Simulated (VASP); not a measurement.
A run of VASP 6.6.1 is set up as follows.

The input INCAR:

```
  PREC = Accurate
  ENCUT = 520
  EDIFF = 1E-6
  ISMEAR = 0
  SIGMA = 0.1
  LREAL = F
  LASPH = T
  NELM = 100
  ALGO = Fast
  ISIF = 2
  LWAVE = F
  LCHARG = T
  GGA = PE
  LELF = T
  LVHAR = T
  NBANDS = 35
```

The input KPOINTS:

```
regular mesh
0
Gamma
  4 4 4
```

Contents of POSCAR:

```
CaP3
1.0
    5.5922790000      0.0000000000      0.0000000000
    1.4636010000      5.4729320000      0.0000000000
    1.0113390000      1.7710120000      5.3042520000
Ca P
2 6
Direct
    0.6774970000      0.6399200000      0.6440090000
    0.3225030000      0.3600800000      0.3559910000
    0.5997890000      0.8006980000      0.0954450000
    0.4002110000      0.1993020000      0.9045550000
    0.0069070000      0.1952480000      0.0014620000
    0.9930930000      0.8047520000      0.9985380000
    0.1267350000      0.8260260000      0.6069930000
    0.8732650000      0.1739740000      0.3930070000
```

Potentials or basis: VASP PAW PBE potentials, release 64 (Ca_sv, P).

Run with:

```console
$ cat potpaw_PBE.64/Ca_sv/POTCAR potpaw_PBE.64/P/POTCAR > POTCAR
$ mpirun -np 1 vasp_std > vasp.out
```

Predict the pressure.

0.8 GPa.

Estimate the largest force.

0.341 eV/Å.

Forces in eV/Å, atoms in the order of the input:
```
Ca   0.018  0.012  0.027
Ca  -0.018 -0.012 -0.027
P   -0.176 -0.114  0.150
P    0.176  0.114 -0.150
P   -0.136  0.250 -0.188
P    0.136 -0.250  0.188
P    0.117 -0.195 -0.095
P   -0.117  0.195  0.095
```

The PBE single point behind this (8 atoms in its input) took 3.8 min of wall time on one MPI rank of Intel Xeon Platinum 8559C (Emerald Rapids). The host was shared, so the time is rough.
